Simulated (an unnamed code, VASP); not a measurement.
# Ca4Ga4Si4H5 in two plane-wave programs

Aim: how closely do two programs agree when they are given the same cell, functional and k mesh? The structure shown is the end of the VASP relaxation below.

Main program and level: unnamed code; plane waves, with VASP 6.6.1 beside it; single point at PBEsol.

**1. Set-up**

The cell holds 17 atoms: 4 Ga, 4 Ca, 4 Si and 5 H. Its edges and angles: a = 8.421 Å, b = 8.421 Å, c = 6.135 Å, α = 114.0°, β = 114.0°, γ = 114.1°. It derives from CaGaSiH. Nearest the centre at fractional (0.083, 0.667, 0.250): Ga4 at 1.21 Å, Si11 at 1.22 Å, H17 at 2.02 Å, H16 at 2.32 Å, H15 at 2.83 Å, Ca6 at 3.05 Å, Ca7 at 3.07 Å, Ca5 at 3.08 Å.

**2. VASP: relaxation, PBEsol**

This run makes the geometry at which the two programs are then compared.

Lines of VASP's logs that name or quote its potential files are left out.

The input, INCAR:

```
SYSTEM = Ca4Ga4Si4H5
PREC = Normal
ENCUT = 280
EDIFF = 1E-05
NELM = 120
ISMEAR = 1
SIGMA = 0.15
LREAL = Auto
ALGO = Fast
GGA = PS
NBANDS = 49
LORBIT = 11
LWAVE = .FALSE.
LCHARG = .FALSE.
KPAR = 3
IBRION = 2
NSW = 60
ISIF = 2
EDIFFG = -0.05
POTIM = 0.4
MAXMIX = 40
ISYM = 0
```

The input, POSCAR:

```
Ca4Ga4Si4H5
1.0
   -6.1183391399      3.5324247494      4.5828855085
    6.1183391399     -3.5324247494      4.5828855085
    2.0394463799      3.5324247494     -4.5828855085
Ga Ca Si H
4 4 4 5
Direct
    0.2788495937      0.2785338775      0.0043361487
    0.7793396275      0.7748632542      0.0006496006
    0.7782432425      0.2761042750      0.5011512263
    0.2770760431      0.7777569213      0.5008418002
    0.8287150855      0.6604734866      0.4975026988
    0.3297025698      0.1644478368      0.5016368337
    0.3295179462      0.6612983619     -0.0030090972
    0.8360883604      0.1669143197      0.0048193995
    0.3761660712      0.5388597474      0.4853317316
    0.8829740772      0.0483032798      0.4998721470
    0.8779230843      0.5513559604      0.0004701332
    0.3851726557      0.0559320935      0.0077542957
    0.4655238748      0.4665964950     -0.0082585067
    0.9648586715      0.9668632011     -0.0049445331
    0.9669350837      0.4680957146      0.4958116048
    0.4688200224      0.9690037421      0.5003852031
    0.0865562538      0.4200838373      0.0052398890
```

The input, KPOINTS:

```
Automatic mesh
0
Gamma
4 4 4
0 0 0
```

Potentials, in the order of the species: Ga, Ca_pv, Si and H (PBE family, release 64).

Launch:

```bash
> mpirun -np 3 vasp_std
```

Numbers of over 12 decimals in the logs are rounded to 6 here.

Output:

```text
[banner, memory and clock lines left out]
running    3 mpi-ranks, on    1 nodes
 distrk:  each k-point on    1 cores,    3 groups
 distr:  one band on    1 cores,    1 groups

 POSCAR found type information on POSCAR GaCaSiH
 POSCAR found :  4 types and      17 ions
|                                                                             |
|               ----> ADVICE to this user running VASP <----                  |
|                                                                             |
|     You enforced a specific xc type in the INCAR file but a different       |
|     [... a line on the potential file left out ...]
|     I HOPE YOU KNOW WHAT YOU ARE DOING!                                     |
|                                                                             |

 LDA part: xc-table for (Slater+PW92), standard interpolation
 POSCAR, INCAR and KPOINTS ok, starting setup
 FFT: planning ... GRIDC
 FFT: planning ... GRID_SOFT
 FFT: planning ... GRID
 WAVECAR not read
 entering main loop
       N       E                     dE             d eps       ncg     rms          rms(c)
DAV:   1     0.525148735593E+03    0.52515E+03   -0.14432E+04  3955   0.117E+03
DAV:   2     0.413410607889E+02   -0.48381E+03   -0.46089E+03  3528   0.391E+02
DAV:   3    -0.608921538057E+02   -0.10223E+03   -0.98299E+02  4440   0.149E+02
DAV:   4    -0.673416917864E+02   -0.64495E+01   -0.63982E+01  5272   0.444E+01
DAV:   5    -0.675242319067E+02   -0.18254E+00   -0.18203E+00  5744   0.792E+00    0.110E+01
RMM:   6    -0.665486666152E+02    0.97557E+00   -0.93848E-01  4830   0.321E+00    0.628E+00
RMM:   7    -0.662780725781E+02    0.27059E+00   -0.11981E+00  4788   0.339E+00    0.983E-01
RMM:   8    -0.662686195108E+02    0.94531E-02   -0.88683E-02  4529   0.163E+00    0.364E-01
RMM:   9    -0.662699046436E+02   -0.12851E-02   -0.22695E-02  5123   0.688E-01    0.167E-01
RMM:  10    -0.662701638230E+02   -0.25918E-03   -0.32850E-03  5395   0.225E-01    0.107E-01
RMM:  11    -0.662702166909E+02   -0.52868E-04   -0.53204E-04  5408   0.869E-02    0.184E-02
RMM:  12    -0.662702265312E+02   -0.98403E-05   -0.12331E-04  4812   0.377E-02    0.126E-02
RMM:  13    -0.662702288989E+02   -0.23678E-05   -0.29996E-05  3185   0.229E-02
   1 F= -.66270229E+02 E0= -.66269534E+02  d E =-.662702E+02
[...]
2 F= -.66339051E+02 E0= -.66338167E+02  d E =-.688226E-01
[...]
WARNING in EDDRMM: call to ZHEGV failed, returncode =   6  3     29
[...]
3 F= -.66347861E+02 E0= -.66346888E+02  d E =-.776320E-01
[...]
4 F= -.66352514E+02 E0= -.66351535E+02  d E =-.465304E-02
[...]
5 F= -.66355535E+02 E0= -.66354545E+02  d E =-.767443E-02
[...]
6 F= -.66355829E+02 E0= -.66354834E+02  d E =-.796823E-02
 curvature:  -1.62 expect dE=-0.310E-02 dE for cont linesearch -0.548E-07
 trial: gam= 0.36452 g(F)=  0.191E-02 g(S)=  0.000E+00 ort = 0.134E-04 (trialstep = 0.150E+01)
 search vector abs. value=  0.262E-02
 bond charge predicted
       N       E                     dE             d eps       ncg     rms          rms(c)
DAV:   1    -0.663568350299E+02   -0.10076E-02   -0.10808E-01  5492   0.251E+00    0.852E-02
RMM:   2    -0.663577416102E+02   -0.90658E-03   -0.10026E-02  4720   0.583E-01    0.155E-01
RMM:   3    -0.663580477479E+02   -0.30614E-03   -0.30116E-03  5250   0.236E-01    0.204E-01
RMM:   4    -0.663580832209E+02   -0.35473E-04   -0.58990E-04  4665   0.113E-01    0.179E-01
RMM:   5    -0.663581552005E+02   -0.71980E-04   -0.27206E-04  5157   0.588E-02    0.145E-01
RMM:   6    -0.663581064558E+02    0.48745E-04   -0.49359E-05  3776   0.394E-02    0.106E-01
RMM:   7    -0.663580588113E+02    0.47644E-04   -0.13489E-04  4287   0.614E-02    0.104E-01
RMM:   8    -0.663580453130E+02    0.13498E-04   -0.73150E-05  4413   0.355E-02    0.879E-02
RMM:   9    -0.663580399030E+02    0.54100E-05   -0.16474E-05  2440   0.197E-02
   7 F= -.66358040E+02 E0= -.66357074E+02  d E =-.221077E-02
 trial-energy change:   -0.002211  1 .order   -0.002159   -0.002862   -0.001455
 step:   2.6122(harm=  3.0451)  dis= 0.00802  next Energy=   -66.358603 (dE=-0.277E-02)
 reached required accuracy - stopping structural energy minimisation
```

Parts of OUTCAR (step 2):

```text
ion  position               nearest neighbor table
   1  0.279  0.279  0.004-  13 1.78   9 2.34  12 2.39  10 2.43   5 3.08   7 3.10   6 3.10   8 3.46
                             6 3.47   5 3.51
   2  0.779  0.775  0.001-  14 1.76  11 2.35  10 2.43   9 2.48   6 3.08   5 3.10   8 3.12   6 3.47
                             5 3.48   7 3.50
   3  0.778  0.276  0.501-  15 1.77  10 2.41  12 2.42  11 2.45   7 3.09   5 3.10   8 3.11   8 3.48
                             7 3.49   6 3.50
   4  0.277  0.778  0.501-  16 1.76  11 2.45  12 2.45   9 2.46   6 3.10   7 3.12   8 3.13   8 3.47
                             7 3.48   5 3.48
   5  0.829  0.660  0.498-  15 2.35  14 2.37  13 2.40  11 3.06   1 3.08   2 3.10   3 3.10  10 3.10
                            12 3.12  12 3.44   2 3.48   9 3.48   4 3.48  11 3.48   1 3.51   6 4.06
   6  0.330  0.164  0.502-  13 2.33  16 2.38  14 2.39   9 3.06  11 3.07  12 3.08   2 3.08   4 3.10
                             1 3.10   2 3.47  10 3.47   1 3.47  11 3.49  12 3.49   3 3.50   8 4.05
   7  0.330  0.661  0.997-  17 2.26  13 2.35  15 2.38  16 2.39   3 3.09   1 3.10  10 3.10   4 3.12
                             9 3.13  12 3.13   9 3.48   4 3.48  10 3.48   3 3.49   2 3.50  11 3.54
   8  0.836  0.167  0.005-  17 2.31  14 2.34  15 2.35  16 2.40   9 3.03  10 3.09   3 3.11  11 3.12
                             2 3.12   4 3.13   1 3.46   4 3.47   3 3.48  10 3.49  12 3.53   9 3.56
   9  0.376  0.539  0.485-   1 2.34   4 2.46   2 2.48   8 3.03   6 3.06   7 3.13   7 3.48   5 3.48
                             8 3.56
  10  0.883  0.048  0.500-   3 2.41   2 2.43   1 2.43   8 3.09   7 3.10   5 3.10   6 3.47   7 3.48
                             8 3.49
  11  0.878  0.551  0.000-   2 2.35   4 2.45   3 2.45   5 3.06   6 3.07   8 3.12   5 3.48   6 3.49
                             7 3.54
  12  0.385  0.056  0.008-   1 2.39   3 2.42   4 2.45   6 3.08   5 3.12   7 3.13   5 3.44   6 3.49
                             8 3.53
  13  0.466  0.467  0.992-   1 1.78   6 2.33   7 2.35   5 2.40
  14  0.965  0.967  0.995-   2 1.76   8 2.34   5 2.37   6 2.39
  15  0.967  0.468  0.496-   3 1.77   5 2.35   8 2.35   7 2.38
  16  0.469  0.969  0.500-   4 1.76   6 2.38   7 2.39   8 2.40
  17  0.087  0.420  0.005-   7 2.26   8 2.31

 Found     36 irreducible k-points:

   k-points           NKPTS =     36   k-points in BZ     NKDIM =     36   number of bands    NBANDS=     49

   dimension x,y,z NGX =    36 NGY =   36 NGZ =   28
   dimension x,y,z NGXF=    72 NGYF=   72 NGZF=   56

   ENCUT  =  280.0 eV  20.58 Ry    4.54 a.u.  11.49 11.49  8.37*2*pi/ulx,y,z

   NELECT =      65.0000    total number of electrons

 k-points in reciprocal lattice and weights: Automatic mesh
   0.00000000  0.00000000  0.00000000       0.016
   0.25000000 -0.00000000  0.00000000       0.031
  -0.25000000  0.00000000  0.25000000       0.031
  -0.00000000  0.25000000 -0.25000000       0.031
   0.00000000 -0.25000000 -0.00000000       0.031
   0.50000000 -0.00000000  0.00000000       0.016
   0.50000000 -0.00000000  0.50000000       0.016
  -0.00000000  0.50000000  0.50000000       0.016
  -0.00000000  0.50000000  0.00000000       0.016
[...]
-0.25000000  0.25000000  0.50000000       0.031
   0.50000000  0.50000000  0.50000000       0.016

 average (electrostatic) potential at core
       1 -12.7114       2 -12.5753       3 -12.7267       4 -12.7321       5 -46.2831
       6 -46.2822       7 -46.1511       8 -46.1717       9 -84.4059      10 -84.3885
      11 -84.4114      12 -84.2960      13 -31.8030      14 -31.7337      15 -31.8180
      16 -31.8249      17 -31.9733

 E-fermi :   4.2932

 k-point     1 :       0.0000    0.0000    0.0000
  band No.  band energies     occupation
    ...
     29       2.3174      2.00000
     30       3.0499      2.00000
     31       3.4765      2.00000
     32       3.4981      2.00000
     33       3.5063      2.00000
     34       4.9209     -0.00000
     35       5.4731     -0.00000
     36       5.5539     -0.00000
     37       6.0312     -0.00000
     38       6.9927     -0.00000
    ...

 k-point     2 :       0.2500   -0.0000    0.0000
  band No.  band energies     occupation
    ...
     29       2.5532      2.00000
     30       2.9452      2.00000
     31       3.2196      2.00000
     32       3.2655      2.00000
     33       4.0691      2.05583
     34       5.6756     -0.00000
     35       5.8713     -0.00000
     36       6.0779     -0.00000
     37       6.1647     -0.00000
     38       6.7585     -0.00000
    ...

 k-point     3 :      -0.2500    0.0000    0.2500
  band No.  band energies     occupation
    ...
     29       2.5498      2.00000
     30       2.9340      2.00000
     31       3.2189      2.00000
     32       3.2692      2.00000
     33       4.0671      2.05467
     34       5.6759     -0.00000
     35       5.8717     -0.00000
     36       6.0802     -0.00000
     37       6.1635     -0.00000
     38       6.7624     -0.00000
    ...

  Total        1.6022162      1.3825302      0.0668857     -0.0602204      0.0139745      0.0472829
  in kB        9.7189087      8.3863115      0.4057228     -0.3652921      0.0847679      0.2868141
  external PRESSURE =       6.1703143 kB  Pullay stress =       0.0000000 kB

  energy-cutoff  :      280.00
  volume of cell :      264.13
      direct lattice vectors                 reciprocal lattice vectors
    -6.118339140  3.532424749  4.582885509     0.000000000  0.141545832  0.109101569
     6.118339140 -3.532424749  4.582885509     0.122582286  0.070772916  0.109101569
     2.039446380  3.532424749 -4.582885509     0.122582286  0.212318748  0.000000000

 POSITION                                       TOTAL-FORCE (eV/Angst)
 -----------------------------------------------------------------------------------
      2.02533      3.53353     -2.05149        -0.012992     -0.027461      0.017496
      2.03483      3.52404      2.51660        -0.001826      0.013392     -0.015101
     -2.04220      3.53041      2.52246         0.012438     -0.001406      0.017235
      4.09201      0.01064      2.52270        -0.016513     -0.025443      0.007820
     -0.00329      2.35573      4.55674         0.019710     -0.005398      0.007942
     -0.00271      2.34418     -0.02613         0.002320     -0.016293      0.012727
      4.07664      2.34986      0.00387         0.000522      0.003467      0.006397
     -4.08345      2.35912      4.55936        -0.013375     -0.014279     -0.010549
      2.03308      1.16760      1.97895        -0.010609      0.009075      0.004223
     -4.08815      4.70552      1.97633        -0.002607      0.033674      0.013364
     -2.03595      1.17897      6.55248        -0.024671     -0.012337     -0.002046
     -2.03708      1.18337      1.97093         0.040263     -0.020739      0.001018
      2.04084      3.51016     -0.27069         0.009180      0.022706     -0.034306
      2.03469      3.51739      4.29677        -0.009874      0.021985     -0.032429
     -2.03781      3.53638      4.30214         0.004097      0.030812     -0.026724
      4.07005     -0.00750      4.29615        -0.012542     -0.018422     -0.005900
      2.05784     -1.15588      2.31034         0.016478      0.006668      0.038832
 -----------------------------------------------------------------------------------
    total drift:                                0.017187      0.033378      0.009907

  FREE ENERGIE OF THE ION-ELECTRON SYSTEM (eV)
  ---------------------------------------------------
  free  energy   TOTEN  =       -66.3580399030 eV

  energy  without entropy=      -66.3551407110  energy(sigma->0) =      -66.35707351

 reached required accuracy - stopping structural energy minimisation

 total charge
# of ion       s       p       d       tot
------------------------------------------
    1        1.122   1.351   0.151   2.624
    2        1.136   1.378   0.138   2.652
    3        1.121   1.348   0.151   2.621
    4        1.121   1.349   0.153   2.623
    5        0.182   6.153   0.555   6.890
    6        0.182   6.153   0.555   6.891
    7        0.190   6.163   0.588   6.941
    8        0.189   6.160   0.578   6.927
    9        0.774   0.914   0.000   1.688
   10        0.773   0.916   0.000   1.689
   11        0.775   0.912   0.000   1.687
   12        0.769   0.938   0.000   1.707
   13        0.519   0.007   0.000   0.526
   14        0.522   0.007   0.000   0.529
   15        0.521   0.007   0.000   0.528
   16        0.520   0.007   0.000   0.528
   17        0.462   0.010   0.000   0.472
--------------------------------------------------
tot         10.878  33.776   2.870  47.523

[... 3 further parts left out ...]
```

CONTCAR:

```
Ca4Ga4Si4H5
   1.00000000000000
    -6.1183391398999998    3.5324247494000001    4.5828855085000004
     6.1183391398999998   -3.5324247494000001    4.5828855085000004
     2.0394463799000002    3.5324247494000001   -4.5828855085000004
  Ga              Ca              Si              H
     4     4     4     5
Direct
     0.2763352016845196    0.2745266314204176    0.9985029765929876
     0.7733783097688688    0.7734057214578419    0.9976545598694881
     0.7749200420377127    0.2747250656228600    0.4992356162450678
     0.2767364078633805    0.7775912670071552    0.5038659657053476
     0.8305917187141507    0.6634669253623613    0.4997633390401963
     0.3289576414662521    0.1627208785122649    0.4973804567421379
     0.3330352612339841    0.6664523272266254    0.9986425070151932
     0.8313573317896480    0.1638370390630397    0.0003275080617650
     0.3811756884123352    0.5477613173617134    0.4971228984595619
     0.8816677788706617    0.0475089350437566    0.4979351789091907
     0.8817644632212542    0.5487545076042528    0.0007464232297689
     0.3825327655119689    0.0490723594007295    0.0015423537900553
     0.4673165040093819    0.4690627251890519    0.9954441642812671
     0.9666569735107255    0.9671372742249013    0.9962247921230473
     0.9699294832169979    0.4698508751969114    0.5010398830671180
     0.4676548916923872    0.9671011214424730    0.4973231602053589
     0.0884518002957637    0.4225114330636312    0.0068387918624386
```

This run has no spin polarisation. Its electron count is odd, so without a moment it is a metal by construction. The PAW data sets were made with PBE, which is usual practice but a small mismatch for other functionals. The data set Ga keeps the semicore shell frozen, which is cheaper and a little less accurate.

[end of part 1 of 2]

[Lines on the potential files, build, host, timing and source positions are cut from VASP's logs without a mark.]

[Logs are printed without paths, hosts, clocks, repeated set-up lines and the standing remarks that a program may print on its own settings, such as how far it seeks lower states.]

[Hosts, paths, dates, database ids (printed as entryN), source tags and the programs' standing remarks are cut or masked in the printed files.]
